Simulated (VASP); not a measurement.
These are r2SCAN meta-GGA, VASP's PBE PAW potentials (set 64) (plane waves; VASP) values and carry that method's errors. For the first row: Numerical set-up: 400 eV cut-off, 9×9×9 Γ-centred mesh, tetrahedra with Blöchl corrections, potentials Zn Se.

```tsv
system	energy (eV/atom)
ZnSe (zinc blende)	-12.4513
Zn (hcp)	-8.8929
Se (trig)	-14.3080
```

The references are the elements' solids at the same level; no temperature or zero-point terms are added.

Question: What is the formation energy per atom of ZnSe?

Answer: The references average (1×(-8.8929) + 1×(-14.3080))/2 = -11.6004 eV, so the formation energy is -12.4513 − (-11.6004) = -0.851 eV/atom. Measured: -0.850 eV/atom at 298 K (as given by Yubo Zhang et al., npj Computational Materials (2018), doi:10.1038/s41524-018-0065-z).
